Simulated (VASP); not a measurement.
# SrFeO3 (Pm-3m) in VASP: notebook, part 2 of 3

VASP 6.6.1. The steps go on from the part before.

## (3) Single point, PBEsol+D3(BJ), collinear spin, ferromagnetic start

This run uses another cell than the first one, of 10.59 Å³/atom, 1.021 times its volume.

Input file INCAR:

```
SYSTEM = SrFeO3
ALGO = Normal ; EDIFF = 1E-6
ENCUT = 520 ; GGA = PS
ISIF = 2 ; ISMEAR = -1
ISPIN = 2 ; IVDW = 12
LASPH = .TRUE. ; LCHARG = .TRUE.
LELF = .TRUE. ; LMAXMIX = 4
LORBIT = 11 ; LREAL = .FALSE.
LVHAR = .TRUE. ; LWAVE = .FALSE.
MAGMOM = 0 4.5 0 0 0 ; NBANDS = 30
NELM = 150 ; PREC = Accurate
SIGMA = 0.05
```

Input file KPOINTS:

```
k-points
0
G
  7 7 7
  0 0 0
```

Input file POSCAR:

```
SrFeO3
1.0
    3.7551629695      0.0000000000      0.0000000000
    0.0000000000      3.7551629695      0.0000000000
    0.0000000000      0.0000000000      3.7551629695
Sr Fe O
1 1 3
Direct
    0.0000000000      0.0000000000      0.0000000000
    0.5000000000      0.5000000000      0.5000000000
    0.0000000000      0.5000000000      0.5000000000
    0.5000000000      0.0000000000      0.5000000000
    0.5000000000      0.5000000000      0.0000000000
```

Potentials or basis: VASP PAW PBE potentials, release 64 (Sr_sv, Fe, O).

Run with:

```console
cat potpaw_PBE.64/Sr_sv/POTCAR potpaw_PBE.64/Fe/POTCAR potpaw_PBE.64/O/POTCAR > POTCAR
mpirun -np 1 vasp_std > vasp.out
```

OUTCAR:

```text
SYSTEM = SrFeO3
   EDIFF = 1E-6
   ENCUT = 520
   GGA = PS
   ISIF = 2
   ISMEAR = -1
   ISPIN = 2
   IVDW = 12
   LASPH = .TRUE.
   LORBIT = 11
   LREAL = .FALSE.
   NELM = 150
   PREC = Accurate
 IVDW          = 12

 ion  position               nearest neighbor table
   1  0.000  0.000  0.000-   3 2.66   4 2.66   5 2.66   3 2.66   4 2.66   3 2.66   5 2.66   3 2.66
                             4 2.66   5 2.66   4 2.66   5 2.66   2 3.25   2 3.25   2 3.25   2 3.25
   2  0.500  0.500  0.500-   3 1.88   4 1.88   5 1.88   5 1.88   4 1.88   3 1.88   1 3.25   1 3.25
                             1 3.25   1 3.25   1 3.25   1 3.25   1 3.25   1 3.25
   3  0.000  0.500  0.500-   2 1.88   2 1.88   1 2.66   1 2.66   1 2.66   1 2.66
   4  0.500  0.000  0.500-   2 1.88   2 1.88   1 2.66   1 2.66   1 2.66   1 2.66
   5  0.500  0.500  0.000-   2 1.88   2 1.88   1 2.66   1 2.66   1 2.66   1 2.66

  LATTYP: Found a simple cubic cell.
 ALAT       =     3.7551629695

  Lattice vectors:

 A1 = (   3.7551629695,   0.0000000000,   0.0000000000)
 A2 = (   0.0000000000,   3.7551629695,   0.0000000000)
 A3 = (   0.0000000000,   0.0000000000,   3.7551629695)

Analysis of symmetry for initial positions (statically):
=====================================================================
 Subroutine PRICEL returns:
 Original cell was already a primitive cell.

 Routine SETGRP: Setting up the symmetry group for a
 simple cubic supercell.

 Subroutine GETGRP returns: Found 48 space group operations
 (whereof 48 operations were pure point group operations)
 out of a pool of 48 trial point group operations.

The static configuration has the point symmetry O_h .

Analysis of symmetry for dynamics (positions and initial velocities):
=====================================================================
 Subroutine PRICEL returns:
 Original cell was already a primitive cell.

 Routine SETGRP: Setting up the symmetry group for a
 simple cubic supercell.

 Subroutine GETGRP returns: Found 48 space group operations
 (whereof 48 operations were pure point group operations)
 out of a pool of 48 trial point group operations.

The dynamic configuration has the point symmetry O_h .

Analysis of structural, dynamic, and magnetic symmetry:
=====================================================================
 Subroutine PRICEL returns:
 Original cell was already a primitive cell.

 Routine SETGRP: Setting up the symmetry group for a
 simple cubic supercell.

 Subroutine GETGRP returns: Found 48 space group operations
 (whereof 48 operations were pure point group operations)
 out of a pool of 48 trial point group operations.

The overall configuration has the point symmetry O_h .

 Subroutine INISYM returns: Found 48 space group operations
 (whereof 48 operations are pure point group operations),
 and found     1 'primitive' translations

----------------------------------------------------------------------------------------

                                     Primitive cell

  volume of cell :      52.9525

  direct lattice vectors                    reciprocal lattice vectors
     3.755162970  0.000000000  0.000000000     0.266300027  0.000000000  0.000000000
     0.000000000  3.755162970  0.000000000     0.000000000  0.266300027  0.000000000
     0.000000000  0.000000000  3.755162970     0.000000000  0.000000000  0.266300027

[... 87 lines left out ...]
   NSW    =      0    number of steps for IOM
   IBRION =     -1    ionic relax: 0-MD 1-quasi-New 2-CG
   NFREE  =      0    steps in history (QN), initial steepest desc. (CG)
   ISIF   =      2    stress and relaxation
   ISYM   =      2    0-nonsym 1-usesym 2-fastsym
   POTIM  = 0.5000    time-step for ionic-motion
   TEBEG  =    0.0;   TEEND  =   0.0 temperature during run
   PSTRESS=    0.0 pullay stress
   NELECT =      36.0000    total number of electrons
   NUPDOWN=      -1.0000    fix difference up-down
   EMIN   =  10.00;   EMAX   =-10.00  energy-range for DOS
   EFERMI =   0.00;   METHOD = LEGACY
   ISMEAR =    -1;   SIGMA  =   0.05  broadening in eV -4-tet -1-fermi 0-gaus
   EFERMI_NEDOS =   21; number of points for ismear=-14 and -15
   IALGO  =     38    algorithm
   IMIX   =      4    mixing-type and parameters
     AMIX     =   0.40;   BMIX     =  1.00
     AMIX_MAG =   1.60;   BMIX_MAG =  1.00
  volume/ion in A,a.u.               =      10.59        71.47
  Fermi-wavevector in a.u.,A,eV,Ry     =   1.439506  2.720272 28.193695  2.072178
  Thomas-Fermi vector in A             =   2.558354
   LORBIT       =     11    0 simple, 1 ext, 2 COOP (PROOUT), +10 PAW based schemes
   GGA     = PS    functional components
   LHFCALC =     F    Hartree Fock is set to
   AEXX    =    0.0000 exact exchange contribution
   IVDW    =    12    specifies the selected vdW correction
   LEPSILON=     F    determine dielectric tensor
   LRPA    =     F    only Hartree local field effects (RPA)
 spin polarized calculation
  energy-cutoff  :      520.00
  volume of cell :       52.95
 maximum number of plane-waves:      1439
 NGX is ok and might be reduce to    28
   NGX = 13   NGY = 13   NGZ = 13

 number of electron      35.9999987 magnetization       3.1639614

 Free energy of the ion-electron system (eV)
  ---------------------------------------------------
  ext. energy  EPLUGINS =         0.00000000
  ---------------------------------------------------
  free energy    TOTEN  =       -36.68920193 eV

  energy without entropy =      -36.67609309  energy(sigma->0) =      -36.68264751

 E-fermi :   4.1660     XC(G=0): -12.0634

 val. band max:        4.1328404682   @ k =   0.1429   0.1429   0.0000
 cond. band min:       4.1732803819   @ k =   0.2857   0.1429   0.1429
 fundamental gap:      0.0404399137
 Fermi energy:         4.1660157724

 spin component 1

 k-point     1 :       0.0000    0.0000    0.0000
  band No.  band energies     occupation
      1     -28.5791      1.00000
      2     -14.9365      1.00000
      3     -13.2991      1.00000
      4     -13.2991      1.00000
      5     -10.6530      1.00000
      6     -10.6530      1.00000
[... 649 lines left out ...]
     29      19.1843      0.00000
     30      19.1843      0.00000
 Fermi energy:         4.1660157724

 spin component 2

 k-point     1 :       0.0000    0.0000    0.0000
  band No.  band energies     occupation
      1     -28.5663      1.00000
      2     -14.6674      1.00000
      3     -12.9786      1.00000
      4     -12.9786      1.00000
      5     -10.6342      1.00000
      6     -10.6342      1.00000
[... 649 lines left out ...]
     29      19.4198      0.00000
     30      19.4198      0.00000

------------------------ aborting loop because EDIFF is reached ----------------------------------------

 Edisp (eV)   -1.04233

 E8    (eV) :    -0.6884

  FORCE on cell =-STRESS in cart. coord.  units (eV):
  Direction    XX          YY          ZZ          XY          YZ          ZX
  --------------------------------------------------------------------------------------
  -------------------------------------------------------------------------------------
  Total       0.44377     0.44377     0.44377     0.00000     0.00000    -0.00000
  in kB      13.42712    13.42712    13.42712     0.00000     0.00000    -0.00000
  external pressure =       13.43 kB  Pullay stress =        0.00 kB

 VOLUME and BASIS-vectors are now :
 -----------------------------------------------------------------------------
  energy-cutoff  :      520.00
  volume of cell :       52.95
      direct lattice vectors                 reciprocal lattice vectors
     3.755162970  0.000000000  0.000000000     0.266300027  0.000000000  0.000000000
     0.000000000  3.755162970  0.000000000     0.000000000  0.266300027  0.000000000
     0.000000000  0.000000000  3.755162970     0.000000000  0.000000000  0.266300027

 POSITION                                       TOTAL-FORCE (eV/Angst)
 -----------------------------------------------------------------------------------
      0.00000      0.00000      0.00000         0.000000      0.000000      0.000000
      1.87758      1.87758      1.87758         0.000000      0.000000      0.000000
      0.00000      1.87758      1.87758         0.000000      0.000000      0.000000
      1.87758      0.00000      1.87758         0.000000      0.000000      0.000000
      1.87758      1.87758      0.00000         0.000000      0.000000      0.000000
 -----------------------------------------------------------------------------------
    total drift:                                0.000000      0.000000      0.000000

  FREE ENERGIE OF THE ION-ELECTRON SYSTEM (eV)
  ---------------------------------------------------
  free  energy   TOTEN  =       -37.7315300045 eV

  energy  without entropy=      -37.7184211597  energy(sigma->0) =      -37.72497558

 total charge

# of ion       s       p       d       tot
------------------------------------------
    1        2.002   5.779   0.249   8.030
    2        0.460   0.777   6.138   7.376
    3        1.563   3.438   0.000   5.001
    4        1.563   3.438   0.000   5.001
    5        1.563   3.438   0.000   5.001
--------------------------------------------------
tot          7.151  16.872   6.387  30.410

 magnetization (x)

# of ion       s       p       d       tot
------------------------------------------
    1        0.002   0.006   0.007   0.015
    2        0.010   0.007   2.531   2.549
    3        0.009   0.132   0.000   0.142
    4        0.009   0.132   0.000   0.142
    5        0.009   0.132   0.000   0.142
--------------------------------------------------
tot          0.040   0.410   2.539   2.988
```

Run time: 64 s. Hardware: 1 thread of Intel Xeon Platinum 8488C (Sapphire Rapids), shared host; peak memory 0.22 GiB.

What came out:

| Quantity | Value |
| --- | --- |
| Free energy | -37.7315 eV |
| Pressure | 1.3 GPa |
| Net moment | 3.16 μB per cell |
| Site moments | Sr +0.01; Fe +2.55; O +0.14 μB |
| Valence electrons inside the program's atomic spheres | Sr 8.03; Fe 7.38; O 5.00 |
| Dispersion energy per atom | -0.208 eV |

Levels at points of the mesh, in eV from the Fermi level:
Spin up:
| k point | band 17 | band 18 | band 19 | band 20 | band 21 | band 22 | band 23 | band 24 |
| --- | --- | --- | --- | --- | --- | --- | --- | --- |
| (0.00, 0.00, 0.00) | -1.90 | -1.90 | -1.26 | -1.26 | -1.26 | 4.95 | 4.95 | 6.57 |
Spin down:
```csv
k point,band 12,band 13,band 14,band 15,band 16,band 17,band 18,band 19,band 20,band 21
"(0.00, 0.00, 0.00)",-1.78,-1.78,-1.00,-1.00,-1.00,-0.85,-0.85,-0.85,0.47,0.47
```

Caveat: the PAW data sets were made with another functional, which shifts forces and pressure a little; a cell with one magnetic atom can't hold antiferromagnetic order, which such compounds often take; semilocal functionals often make such compounds metallic where correlation or magnetic order opens a gap, which also shifts bond lengths; pairwise dispersion overbinds metals, which lowers pressure and volume. With open d or f shells a metallic result of PBEsol can be an artefact of self-interaction; +U or a hybrid may open a gap.

## (4) Single point, BLYP+D3(BJ), collinear spin, ferromagnetic start

This run uses another cell than the first one, of 11.20 Å³/atom, 1.080 times its volume.

Input file INCAR:

```
PREC = Accurate
ENCUT = 520
EDIFF = 1E-6
ISMEAR = -1
SIGMA = 0.05
LREAL = F
LASPH = T
NELM = 150
ALGO = Normal
ISIF = 2
LWAVE = F
LCHARG = T
ISPIN = 2
MAGMOM = 0 4.5 0 0 0
LORBIT = 11
LMAXMIX = 4
GGA = B5
ALDAX = 1.0
AGGAX = 1.0
AGGAC = 1.0
ALDAC = 0.0
IVDW = 12
VDW_S6 = 1.0
VDW_S8 = 2.6996
VDW_A1 = 0.4298
VDW_A2 = 4.2359
LELF = T
LVHAR = T
NBANDS = 30
```

Input file KPOINTS:

```
regular mesh
0
Gamma
  7 7 7
```

Edit POSCAR of step 3 so:

```diff
@@ -2,5 +2,5 @@
 1.0
-    3.7551629695      0.0000000000      0.0000000000
-    0.0000000000      3.7551629695      0.0000000000
-    0.0000000000      0.0000000000      3.7551629695
+    3.8256417787      0.0000000000      0.0000000000
+    0.0000000000      3.8256417787      0.0000000000
+    0.0000000000      0.0000000000      3.8256417787
 Sr Fe O
```

Potentials or basis: VASP PAW PBE potentials, release 64 (Sr_sv, Fe, O).

Run with:

```console
cat potpaw_PBE.64/Sr_sv/POTCAR potpaw_PBE.64/Fe/POTCAR potpaw_PBE.64/O/POTCAR > POTCAR
mpirun -np 1 vasp_std > vasp.out
```

OUTCAR:

```text
PREC = Accurate
   ENCUT = 520
   EDIFF = 1E-6
   ISMEAR = -1
   LREAL = F
   LASPH = T
   NELM = 150
   ISIF = 2
   ISPIN = 2
   LORBIT = 11
   GGA = B5
   IVDW = 12
 IVDW          = 12

 ion  position               nearest neighbor table
   1  0.000  0.000  0.000-   3 2.71   4 2.71   5 2.71   3 2.71   4 2.71   3 2.71   5 2.71   3 2.71
                             4 2.71   5 2.71   4 2.71   5 2.71   2 3.31   2 3.31   2 3.31   2 3.31
   2  0.500  0.500  0.500-   3 1.91   4 1.91   5 1.91   5 1.91   4 1.91   3 1.91   1 3.31   1 3.31
                             1 3.31   1 3.31   1 3.31   1 3.31   1 3.31   1 3.31
   3  0.000  0.500  0.500-   2 1.91   2 1.91   1 2.71   1 2.71   1 2.71   1 2.71
   4  0.500  0.000  0.500-   2 1.91   2 1.91   1 2.71   1 2.71   1 2.71   1 2.71
[... 1556 lines left out ...]
      0.00000      0.00000      0.00000         0.000000      0.000000      0.000000
      1.91282      1.91282      1.91282         0.000000      0.000000      0.000000
      0.00000      1.91282      1.91282         0.000000      0.000000      0.000000
      1.91282      0.00000      1.91282         0.000000      0.000000      0.000000
      1.91282      1.91282      0.00000         0.000000      0.000000      0.000000
 -----------------------------------------------------------------------------------
    total drift:                                0.000000      0.000000      0.000000

  FREE ENERGIE OF THE ION-ELECTRON SYSTEM (eV)
  ---------------------------------------------------
  free  energy   TOTEN  =       -35.1037563805 eV

  energy  without entropy=      -35.0908753882  energy(sigma->0) =      -35.09731588

 total charge

# of ion       s       p       d       tot
------------------------------------------
    1        1.999   5.823   0.216   8.038
    2        0.416   0.677   6.070   7.163
    3        1.561   3.449   0.000   5.010
    4        1.561   3.449   0.000   5.010
    5        1.561   3.449   0.000   5.010
--------------------------------------------------
tot          7.097  16.847   6.286  30.230

 magnetization (x)

# of ion       s       p       d       tot
------------------------------------------
    1        0.001   0.005   0.005   0.011
    2        0.010   0.006   2.581   2.597
    3        0.009   0.136   0.000   0.145
    4        0.009   0.136   0.000   0.145
    5        0.009   0.136   0.000   0.145
--------------------------------------------------
tot          0.039   0.418   2.586   3.043
```

OSZICAR:

```text
N       E                     dE             d eps       ncg     rms          rms(c)
DAV:   1     0.310187826581E+03    0.31019E+03   -0.17874E+04  2400   0.129E+03
DAV:   2    -0.166858893090E+02   -0.32687E+03   -0.29882E+03  2618   0.337E+02
DAV:   3    -0.446194612749E+02   -0.27934E+02   -0.27340E+02  2914   0.109E+02
DAV:   4    -0.454629211162E+02   -0.84346E+00   -0.83979E+00  3550   0.172E+01
DAV:   5    -0.454738705148E+02   -0.10949E-01   -0.10947E-01  2920   0.174E+00    0.336E+01
DAV:   6    -0.443311711878E+02    0.11427E+01   -0.50236E+01  3190   0.883E+01    0.631E+01
DAV:   7    -0.340143035717E+02    0.10317E+02   -0.35548E+01  2728   0.110E+02    0.163E+01
DAV:   8    -0.327177562823E+02    0.12965E+01   -0.39154E+00  3490   0.253E+01    0.790E+00
DAV:   9    -0.327156110690E+02    0.21452E-02   -0.35511E-01  3708   0.760E+00    0.388E+00
DAV:  10    -0.327092940599E+02    0.63170E-02   -0.33062E-02  3400   0.224E+00    0.140E+00
DAV:  11    -0.327097414481E+02   -0.44739E-03   -0.43686E-03  3536   0.973E-01    0.284E-01
DAV:  12    -0.327098890669E+02   -0.14762E-03   -0.63271E-04  3274   0.441E-01    0.182E-01
DAV:  13    -0.327098559398E+02    0.33127E-04   -0.26414E-04  3188   0.348E-01    0.727E-02
DAV:  14    -0.327098718324E+02   -0.15893E-04   -0.47205E-05  3486   0.711E-02    0.440E-02
DAV:  15    -0.327098784400E+02   -0.66076E-05   -0.84383E-06  3304   0.330E-02    0.262E-02
DAV:  16    -0.327098764639E+02    0.19761E-05   -0.35861E-06  2370   0.409E-02    0.326E-03
DAV:  17    -0.327098764222E+02    0.41719E-07   -0.71014E-07  1910   0.614E-03
   1 F= -.35103756E+02 E0= -.35097316E+02  d E =-.128810E-01  mag=     3.2077
```

It took 84 s on 1 thread of Intel Xeon Platinum 8488C (Sapphire Rapids), shared host; peak memory 0.22 GiB.

Results:

| Quantity | Value |
| --- | --- |
| Free energy | -35.1038 eV |
| Pressure | 1.1 GPa |
| Net moment | 3.21 μB per cell |
| Site moments | Sr +0.01; Fe +2.60; O +0.14 μB |
| Valence electrons inside the program's atomic spheres | Sr 8.04; Fe 7.16; O 5.01 |
| Dispersion energy per atom | -0.479 eV |

Levels at points of the mesh, in eV from the Fermi level:
Spin up:
```
           k point  band 17  band 18  band 19  band 20  band 21  band 22  band 23  band 24
(0.00, 0.00, 0.00)    -1.91    -1.91    -1.19    -1.19    -1.19     5.24     5.24     6.50
```
Spin down:
| k point | band 13 | band 14 | band 15 | band 16 | band 17 | band 18 | band 19 | band 20 |
| --- | --- | --- | --- | --- | --- | --- | --- | --- |
| (0.00, 0.00, 0.00) | -1.59 | -0.94 | -0.94 | -0.94 | -0.73 | -0.73 | -0.73 | 0.41 |

Caveat: the PAW data sets were made with another functional, which shifts forces and pressure a little; a cell with one magnetic atom can't hold antiferromagnetic order, which such compounds often take; semilocal functionals often make such compounds metallic where correlation or magnetic order opens a gap, which also shifts bond lengths; pairwise dispersion overbinds metals, which lowers pressure and volume. With open d or f shells a metallic result of BLYP can be an artefact of self-interaction; +U or a hybrid may open a gap.

[end of part 2 of 3]
